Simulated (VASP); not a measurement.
# GdNbO4 (F-43m) in VASP: a series of runs

The runs below take GdNbO4 through single point, with PBE.

Program: VASP 6.6.1. These are calculated values, not measurements. Logs are shortened: lines on timing, memory, paths and dates and some standing lists are left out, and cuts for length are marked.

## 1. The cell of the first run

The structure is cubic, space group F-43m (No. 216). The conventional cell has a = 6.501 Å, b = 6.501 Å, c = 6.501 Å, α = 90.00°, β = 90.00°, γ = 90.00°. Gd (site symmetry -43m) has 12 O at 2.70 Å and 4 Nb at 2.82 Å within 3.6 Å. Within 3.6 Å of Nb (site symmetry -43m) lie 12 O at 2.69 Å and 4 Gd at 2.82 Å. Within 3.0 Å of O (site symmetry 3m) lie 6 O at 2.28 to 2.31 Å and 3 Nb at 2.69 Å and 3 Gd at 2.70 Å.

The cell was generated, and may not be a known phase.

## 2. Single point, PBE, collinear spin, ferromagnetic start

INCAR reads:

```
ALGO     = Normal         # electronic algorithm
EDIFF    = 1E-6           # SCF threshold, eV
ENCUT    = 600            # plane-wave cutoff, eV
GGA      = PE             # functional
GGA_COMPAT= False        
ISIF     = 2              # what is computed and relaxed
ISMEAR   = 0              # smearing method
ISPIN    = 2              # spin polarisation
LASPH    = True           # aspherical terms in the spheres
LCHARG   = False          # write CHGCAR
LMAXMIX  = 6              # l up to which the mixer works
LORBIT   = 11             # projections on sites
LREAL    = False          # projectors in reciprocal space
LWAVE    = False          # write WAVECAR
MAGMOM   = 7 0 0 0 0 0    # initial moments
NBANDS   = 40             # bands
NELM     = 200            # most SCF steps
PREC     = Accurate       # precision mode
SIGMA    = 0.1            # smearing width, eV
```

KPOINTS reads:

```
k-points
0
Gamma
  4 4 4
```

POSCAR reads:

```
GdNbO4
1.0
    0.0000000000      3.2505290830      3.2505290830
    3.2505290830      0.0000000000      3.2505290830
    3.2505290830      3.2505290830      0.0000000000
Gd Nb O
1 1 4
Direct
    0.7500000000      0.7500000000      0.7500000000
    0.0000000000      0.0000000000      0.0000000000
    0.8775347668      0.3741550777      0.3741550777
    0.3741550777      0.3741550777      0.3741550777
    0.3741550777      0.8775347668      0.3741550777
    0.3741550777      0.3741550777      0.8775347668
```

Potentials or basis: VASP PAW PBE potentials, release 64 (Gd, Nb_sv, O).

Command:

```sh
> cat potpaw_PBE.64/Gd/POTCAR potpaw_PBE.64/Nb_sv/POTCAR potpaw_PBE.64/O/POTCAR > POTCAR
> mpirun -np 1 vasp_std > vasp.out
```

OUTCAR:

```text
EDIFF = 1E-6
   ENCUT = 600
   GGA = PE
   ISIF = 2
   ISMEAR = 0
   ISPIN = 2
   LASPH = True
   LORBIT = 11
   LREAL = False
   NELM = 200
   PREC = Accurate

 ion  position               nearest neighbor table
   1  0.750  0.750  0.750-   5 2.70   6 2.70   3 2.70   6 2.70   3 2.70   5 2.70   4 2.70   4 2.70
                             4 2.70   3 2.70   5 2.70   6 2.70   2 2.82   2 2.82   2 2.82   2 2.82
   2  0.000  0.000  0.000-   1 2.82   1 2.82   1 2.82   1 2.82
   3  0.878  0.374  0.374-   1 2.70   1 2.70   1 2.70
   4  0.374  0.374  0.374-   1 2.70   1 2.70   1 2.70
   5  0.374  0.878  0.374-   1 2.70   1 2.70   1 2.70
   6  0.374  0.374  0.878-   1 2.70   1 2.70   1 2.70

  LATTYP: Found a face centered cubic cell.
 ALAT       =     6.5010581660

  Lattice vectors:

 A1 = (   0.0000000000,   3.2505290830,   3.2505290830)
 A2 = (   3.2505290830,   0.0000000000,   3.2505290830)
 A3 = (   3.2505290830,   3.2505290830,   0.0000000000)

Analysis of symmetry for initial positions (statically):
=====================================================================
 Subroutine PRICEL returns:
 Original cell was already a primitive cell.

 Routine SETGRP: Setting up the symmetry group for a
 face centered cubic supercell.

 Subroutine GETGRP returns: Found 24 space group operations
 (whereof 24 operations were pure point group operations)
 out of a pool of 48 trial point group operations.

The static configuration has the point symmetry T_d .

Analysis of symmetry for dynamics (positions and initial velocities):
=====================================================================
 Subroutine PRICEL returns:
 Original cell was already a primitive cell.

 Routine SETGRP: Setting up the symmetry group for a
 face centered cubic supercell.

 Subroutine GETGRP returns: Found 24 space group operations
 (whereof 24 operations were pure point group operations)
 out of a pool of 48 trial point group operations.

The dynamic configuration has the point symmetry T_d .

Analysis of structural, dynamic, and magnetic symmetry:
=====================================================================
 Subroutine PRICEL returns:
 Original cell was already a primitive cell.

 Routine SETGRP: Setting up the symmetry group for a
 face centered cubic supercell.

 Subroutine GETGRP returns: Found 24 space group operations
 (whereof 24 operations were pure point group operations)
 out of a pool of 48 trial point group operations.

The overall configuration has the point symmetry T_d .

 Subroutine INISYM returns: Found 24 space group operations
 (whereof 24 operations are pure point group operations),
 and found     1 'primitive' translations

----------------------------------------------------------------------------------------

                                     Primitive cell

  volume of cell :      68.6898

  direct lattice vectors                    reciprocal lattice vectors
     0.000000000  3.250529083  3.250529083    -0.153821113  0.153821113  0.153821113
     3.250529083  0.000000000  3.250529083     0.153821113 -0.153821113  0.153821113
     3.250529083  3.250529083  0.000000000     0.153821113  0.153821113 -0.153821113

  length of vectors
     4.596942314  4.596942314  4.596942314     0.266425982  0.266425982  0.266425982

  position of ions in fractional coordinates (direct lattice)
     0.750000000  0.750000000  0.750000000
     0.000000000  0.000000000  0.000000000
     0.877534767  0.374155078  0.374155078
     0.374155078  0.374155078  0.374155078
     0.374155078  0.877534767  0.374155078
     0.374155078  0.374155078  0.877534767

  ion indices of the primitive-cell ions
   primitive index   ion index
                 1           1
                 2           2
                 3           3
                 4           4
                 5           5
                 6           6

----------------------------------------------------------------------------------------

 KPOINTS: k-points

Automatic generation of k-mesh.
 Grid dimensions read from file:
 generate k-points for:    4    4    4

 Generating k-lattice:

  Cartesian coordinates                     Fractional coordinates (reciprocal lattice)
    -0.038455278  0.038455278  0.038455278     0.250000000  0.000000000  0.000000000
     0.038455278 -0.038455278  0.038455278     0.000000000  0.250000000  0.000000000
     0.038455278  0.038455278 -0.038455278     0.000000000  0.000000000  0.250000000

  Length of vectors
     0.066606496  0.066606496  0.066606496

  Shift w.r.t. Gamma in fractional coordinates (k-lattice)
     0.000000000  0.000000000  0.000000000

 Subroutine IBZKPT returns following result:
 ===========================================

 Found      8 irreducible k-points:

 Following reciprocal coordinates:
            Coordinates               Weight
  0.000000  0.000000  0.000000      1.000000
  0.250000  0.000000  0.000000      8.000000
  0.500000  0.000000  0.000000      4.000000
[... 43 lines left out ...]
     AMIX_MAG =   1.60;   BMIX_MAG =  1.00
  volume/ion in A,a.u.               =      11.45        77.26
  Fermi-wavevector in a.u.,A,eV,Ry     =   1.520192  2.872746 31.442827  2.310983
  Thomas-Fermi vector in A             =   2.629076
   LORBIT       =     11    0 simple, 1 ext, 2 COOP (PROOUT), +10 PAW based schemes
   GGA     = PE    functional components
   LHFCALC =     F    Hartree Fock is set to
   AEXX    =    0.0000 exact exchange contribution
   IVDW    =     0    specifies the selected vdW correction
   LEPSILON=     F    determine dielectric tensor
   LRPA    =     F    only Hartree local field effects (RPA)
 spin polarized calculation
 Gauss-broadening in eV      SIGMA  =   0.10
  energy-cutoff  :      600.00
  volume of cell :       68.69
 maximum number of plane-waves:      2305
 NGX is ok and might be reduce to    40
   NGX = 19   NGY = 19   NGZ = 19

 number of electron      55.0000005 magnetization      10.1633400

 number of electron      55.0000005 magnetization       8.7711082

 Free energy of the ion-electron system (eV)
  ---------------------------------------------------
  ext. energy  EPLUGINS =         0.00000000
  ---------------------------------------------------
  free energy    TOTEN  =       -41.55667692 eV

  energy without entropy =      -41.52578518  energy(sigma->0) =      -41.54123105

 E-fermi :   6.4001     XC(G=0): -12.2358

 val. band max:        6.3902784754   @ k =   0.5000   0.5000   0.0000
 cond. band min:       6.4135982909   @ k =  -0.2500   0.2500   0.0000
 fundamental gap:      0.0233198155
 Fermi energy:         6.4001000534

 spin component 1

 k-point     1 :       0.0000    0.0000    0.0000
  band No.  band energies     occupation
      1     -49.4604      1.00000
      2     -38.0756      1.00000
      3     -25.5128      1.00000
      4     -25.5128      1.00000
      5     -25.5128      1.00000
      6     -15.6041      1.00000
[... 31 lines left out ...]
     38      11.8393      0.00000
     39      11.8393      0.00000
[... 292 lines left out ...]
     38      10.0536      0.00000
     39      11.2891      0.00000
 Fermi energy:         6.4001000534

 spin component 2

 k-point     1 :       0.0000    0.0000    0.0000
  band No.  band energies     occupation
      1     -49.7561      1.00000
      2     -35.0651      1.00000
      3     -25.8497      1.00000
      4     -25.8497      1.00000
      5     -25.8497      1.00000
      6     -13.5708      1.00000
[... 31 lines left out ...]
     38      12.4126      0.00000
     39      12.4126      0.00000
[... 292 lines left out ...]
     38      10.7504      0.00000
     39      12.1743      0.00000
 [bands above 39 left out]

------------------------ aborting loop because EDIFF is reached ----------------------------------------

  FORCE on cell =-STRESS in cart. coord.  units (eV):
  Direction    XX          YY          ZZ          XY          YZ          ZX
  --------------------------------------------------------------------------------------
  -------------------------------------------------------------------------------------
  Total       -0.6871345     -0.6871345     -0.6871345      0.0000000      0.0000000      0.0000000
  in kB      -16.0272929    -16.0272929    -16.0272929      0.0000000      0.0000000      0.0000000
  external PRESSURE =     -16.0272929 kB  Pullay stress =       0.0000000 kB

 VOLUME and BASIS-vectors are now :
 -----------------------------------------------------------------------------
  energy-cutoff  :      600.00
  volume of cell :       68.69
      direct lattice vectors                 reciprocal lattice vectors
     0.000000000  3.250529083  3.250529083    -0.153821113  0.153821113  0.153821113
     3.250529083  0.000000000  3.250529083     0.153821113 -0.153821113  0.153821113
     3.250529083  3.250529083  0.000000000     0.153821113  0.153821113 -0.153821113

 POSITION                                       TOTAL-FORCE (eV/Angst)
 -----------------------------------------------------------------------------------
      4.87579      4.87579      4.87579        -0.000000      0.000000     -0.000000
      0.00000      0.00000      0.00000         0.000000      0.000000      0.000000
      2.43240      4.06865      4.06865         0.001193     -0.001193     -0.001193
      2.43240      2.43240      2.43240         0.001193      0.001193      0.001193
      4.06865      2.43240      4.06865        -0.001193      0.001193     -0.001193
      4.06865      4.06865      2.43240        -0.001193     -0.001193      0.001193
 -----------------------------------------------------------------------------------
    total drift:                                0.000001      0.000001      0.000001

  FREE ENERGIE OF THE ION-ELECTRON SYSTEM (eV)
  ---------------------------------------------------
  free  energy   TOTEN  =       -41.5566769153 eV

  energy  without entropy=      -41.5257851816  energy(sigma->0) =      -41.54123105

 total charge

# of ion       s       p       d       f       tot
--------------------------------------------------
    1        2.022   5.604   0.574   7.110  15.309
    2        2.093   5.939   2.476   0.000  10.508
    3        1.609   3.187   0.000   0.000   4.796
    4        1.609   3.187   0.000   0.000   4.796
    5        1.609   3.187   0.000   0.000   4.796
    6        1.609   3.187   0.000   0.000   4.796
--------------------------------------------------
tot         10.551  24.291   3.049   7.110  45.001

 magnetization (x)

# of ion       s       p       d       f       tot
--------------------------------------------------
    1       -0.012  -0.086   0.019   6.666   6.588
    2       -0.005  -0.007  -0.432   0.000  -0.444
    3        0.008   0.565   0.000   0.000   0.573
    4        0.008   0.565   0.000   0.000   0.573
    5        0.008   0.565   0.000   0.000   0.573
    6        0.008   0.565   0.000   0.000   0.573
--------------------------------------------------
tot          0.016   2.166  -0.412   6.666   8.435
```

It took 17 min on 1 thread of Oxide Virtual Turin-like, shared host; peak memory 0.29 GiB.

Results:

| Quantity | Value |
| --- | --- |
| Free energy | -41.5567 eV |
| Pressure | -1.6 GPa |
| Net moment | 8.77 μB per cell |
| Site moments | Gd +6.59; Nb -0.44; O +0.57 μB |
| Valence electrons inside the program's atomic spheres | Gd 15.31; Nb 10.51; O 4.80 |

Forces in eV/Å, atoms in the order of the input:
```
Gd   0.000  0.000  0.000
Nb   0.000  0.000  0.000
O    0.001 -0.001 -0.001
O    0.001  0.001  0.001
O   -0.001  0.001 -0.001
O   -0.001 -0.001  0.001
```

Caveat: the k points lie up to 0.42 Å⁻¹ apart; spin-orbit coupling is left out, which moves the levels of the heavy elements; a cell with one magnetic atom can't hold antiferromagnetic order, which such compounds often take; semilocal functionals describe open f shells poorly, which spoils levels, moments and volumes. The state reached can hang on the start; a lower one may exist.

## 3. Single point, PBE, collinear spin, ferromagnetic start

This run uses another cell than the first one, of 13.82 Å³/atom.

INCAR reads:

```
PREC = Accurate
ENCUT = 600
EDIFF = 1E-6
ISMEAR = 0
SIGMA = 0.1
LREAL = False
LASPH = True
NELM = 200
ALGO = Normal
ISIF = 2
LWAVE = False
LCHARG = False
ISPIN = 2
MAGMOM = 7 0 0 0 0 0
LORBIT = 11
LMAXMIX = 6
GGA = PE
NBANDS = 40
GGA_COMPAT = False
```

KPOINTS reads:

```
regular mesh
0
Gamma
  4 4 4
```

POSCAR reads:

```
GdNbO4
1.0
    0.0000000000      3.4609017100      3.4609017100
    3.4609017100      0.0000000000      3.4609017100
    3.4609017100      3.4609017100      0.0000000000
Gd Nb O
1 1 4
Direct
    0.7500000000      0.7500000000      0.7500000000
    0.0000000000      0.0000000000      0.0000000000
    0.8699390300      0.3766869900      0.3766869900
    0.3766869900      0.3766869900      0.3766869900
    0.3766869900      0.8699390300      0.3766869900
    0.3766869900      0.3766869900      0.8699390300
```

Potentials or basis: VASP PAW PBE potentials, release 64 (Gd, Nb_sv, O).

Command:

```sh
> cat potpaw_PBE.64/Gd/POTCAR potpaw_PBE.64/Nb_sv/POTCAR potpaw_PBE.64/O/POTCAR > POTCAR
> mpirun -np 1 vasp_std > vasp.out
```

Run time: 13 min. Hardware: 1 thread of Oxide Virtual Turin-like, shared host; peak memory 0.31 GiB.

The run converged. Its results:

```
Free energy                                           : -40.4676 eV
Pressure                                              : -16.5 GPa
Largest force                                         : 0.324 eV/Å
Net moment                                            : 9.74 μB per cell
Site moments                                          : Gd +7.00; Nb +1.94; O -0.05 μB
Valence electrons inside the program's atomic spheres : Gd 15.12; Nb 10.47; O 4.73
```

Forces on the atoms (eV/Å):
```
Gd   0.000  0.000  0.000
Nb   0.000  0.000  0.000
O   -0.187  0.187  0.187
O   -0.187 -0.187 -0.187
O    0.187 -0.187  0.187
O    0.187  0.187 -0.187
```

Levels at points of the mesh, in eV from the Fermi level:
Spin up:
```
           k point  band 29  band 30  band 31  band 32  band 33  band 34  band 35  band 36
(0.00, 0.00, 0.00)    -0.39    -0.39    -0.39    -0.13     0.50     0.50     0.50     1.26
(0.50, 0.00, 0.00)    -1.15    -0.37    -0.06    -0.06     0.31     0.31     0.78     0.78
(0.50, 0.50, 0.00)    -1.94    -0.98    -0.98    -0.28    -0.20     0.27     0.27     1.22
```
Spin down:
| k point | band 20 | band 21 | band 22 | band 23 | band 24 | band 25 |
| --- | --- | --- | --- | --- | --- | --- |
| (0.00, 0.00, 0.00) | -0.59 | -0.59 | 0.41 | 0.41 | 0.41 | 0.44 |
| (0.50, 0.00, 0.00) | -2.32 | -1.68 | -0.54 | 0.22 | 0.22 | 0.25 |
| (0.50, 0.50, 0.00) | -2.27 | -2.02 | -2.02 | 0.15 | 0.15 | 0.42 |

Caveat: the k points lie up to 0.39 Å⁻¹ apart; spin-orbit coupling is left out, which moves the levels of the heavy elements; a cell with one magnetic atom can't hold antiferromagnetic order, which such compounds often take; semilocal functionals describe open f shells poorly, which spoils levels, moments and volumes.

## 4. Single point, PBE, collinear spin, ferrimagnetic start

INCAR reads:

```
SYSTEM = GdNbO4
ALGO = Normal
EDIFF = 1E-6
ENCUT = 600
GGA = PE
GGA_COMPAT = .False.
ISIF = 2
ISMEAR = 0
ISPIN = 2
LASPH = .True.
LCHARG = .False.
LMAXMIX = 6
LORBIT = 11
LREAL = .False.
LWAVE = .False.
MAGMOM = 7.7 1.08 -0.71 -0.71 -0.71 -0.71
NBANDS = 40
NELM = 200
PREC = Accurate
SIGMA = 0.1
```

KPOINTS reads:

```
k-points
0
Gamma
  10 10 10
  0 0 0
```

POSCAR reads:

```
GdNbO4
1.0
    0.0000000000      3.2507702559      3.2507702559
    3.2507702559      0.0000000000      3.2507702559
    3.2507702559      3.2507702559      0.0000000000
Gd Nb O
1 1 4
Direct
    0.2500000000      0.2500000000      0.2500000000
    0.0000000000      0.0000000000      0.0000000000
    0.6254935436      0.6254935436      0.1235193691
    0.6254935436      0.1235193691      0.6254935436
    0.1235193691      0.6254935436      0.6254935436
    0.6254935436      0.6254935436      0.6254935436
```

Command:

```sh
> cat potpaw_PBE.64/Gd/POTCAR potpaw_PBE.64/Nb_sv/POTCAR potpaw_PBE.64/O/POTCAR > POTCAR
> mpirun -np 1 vasp_std > vasp.out
```

Wall time 64 min (1 thread of Oxide Virtual Turin-like, shared host); peak memory 0.45 GiB.

It converged, with:

| Property | Result |
| --- | --- |
| Free energy | -41.5701 eV |
| Pressure | -1.9 GPa |
| Largest force | 0.089 eV/Å |
| Net moment | 8.90 μB per cell |
| Site moments | Gd +6.61; Nb -0.30; O +0.55 μB |
| Valence electrons inside the program's atomic spheres | Gd 15.31; Nb 10.51; O 4.79 |

Forces on the atoms (eV/Å):
```
Gd   0.000  0.000  0.000
Nb   0.000  0.000  0.000
O   -0.051 -0.051  0.051
O   -0.051  0.051 -0.051
O    0.051 -0.051 -0.051
O    0.051  0.051  0.051
```

Levels at points of the mesh, in eV from the Fermi level:
Spin up:
```tsv
k point	band 28	band 29	band 30	band 31	band 32	band 33	band 34	band 35	band 36	band 37
(0.00, 0.00, 0.00)	-0.76	-0.11	-0.11	-0.11	0.12	0.12	0.12	1.47	2.02	2.02
(0.50, 0.00, 0.00)	-2.70	-0.75	-0.55	-0.41	-0.41	0.95	0.95	1.25	1.25	2.52
(0.50, 0.50, 0.00)	-2.67	-2.67	-0.40	-0.40	-0.15	-0.15	0.37	0.55	1.97	3.43
```
Spin down:
```csv
k point,band 20,band 21,band 22,band 23,band 24,band 25,band 26,band 27
"(0.00, 0.00, 0.00)",-0.29,-0.29,0.06,0.06,0.06,0.80,1.39,1.39
"(0.50, 0.00, 0.00)",-2.82,-1.26,-0.52,-0.19,0.47,0.47,0.85,0.85
"(0.50, 0.50, 0.00)",-2.15,-1.91,-1.84,-0.28,-0.28,0.04,0.22,1.36
```

Caveat: spin-orbit coupling is left out, which moves the levels of the heavy elements; a cell with one magnetic atom can't hold antiferromagnetic order, which such compounds often take; semilocal functionals describe open f shells poorly, which spoils levels, moments and volumes. The state reached can hang on the start; a lower one may exist.

## 5. Summary

```tsv
spin	cell	k mesh	gap on the mesh (eV)	pressure (GPa)	moment (μB)	largest force (eV/Å)
collinear, ferromagnetic start	a = 4.597 Å, angles 60.0°, 6 atoms, atomic positions A	4 × 4 × 4	none	-1.6	8.77	-
collinear, ferromagnetic start	a = 4.894 Å, angles 60.0°, 6 atoms, atomic positions B	4 × 4 × 4	none	-16.5	9.74	0.32
collinear, ferrimagnetic start	a = 4.597 Å, angles 60.0°, 6 atoms, atomic positions C	10 × 10 × 10	none	-1.9	8.90	0.09
```

Alike in all rows: task single point; level PBE; potentials or basis VASP PAW PBE potentials, release 64 (Gd, Nb_sv, O); cutoff (eV) 600; smearing gaussian 0.1 eV.

Caveats: some runs use coarse meshes; spin-orbit coupling is left out, which moves the levels of the heavy elements; a cell with one magnetic atom can't hold antiferromagnetic order, which such compounds often take; semilocal functionals describe open f shells poorly, which spoils levels, moments and volumes.

Absolute energies hang on the potentials; compare differences alone.

The gap in the log of VASP goes by the Fermi energy; the results here count the filled bands.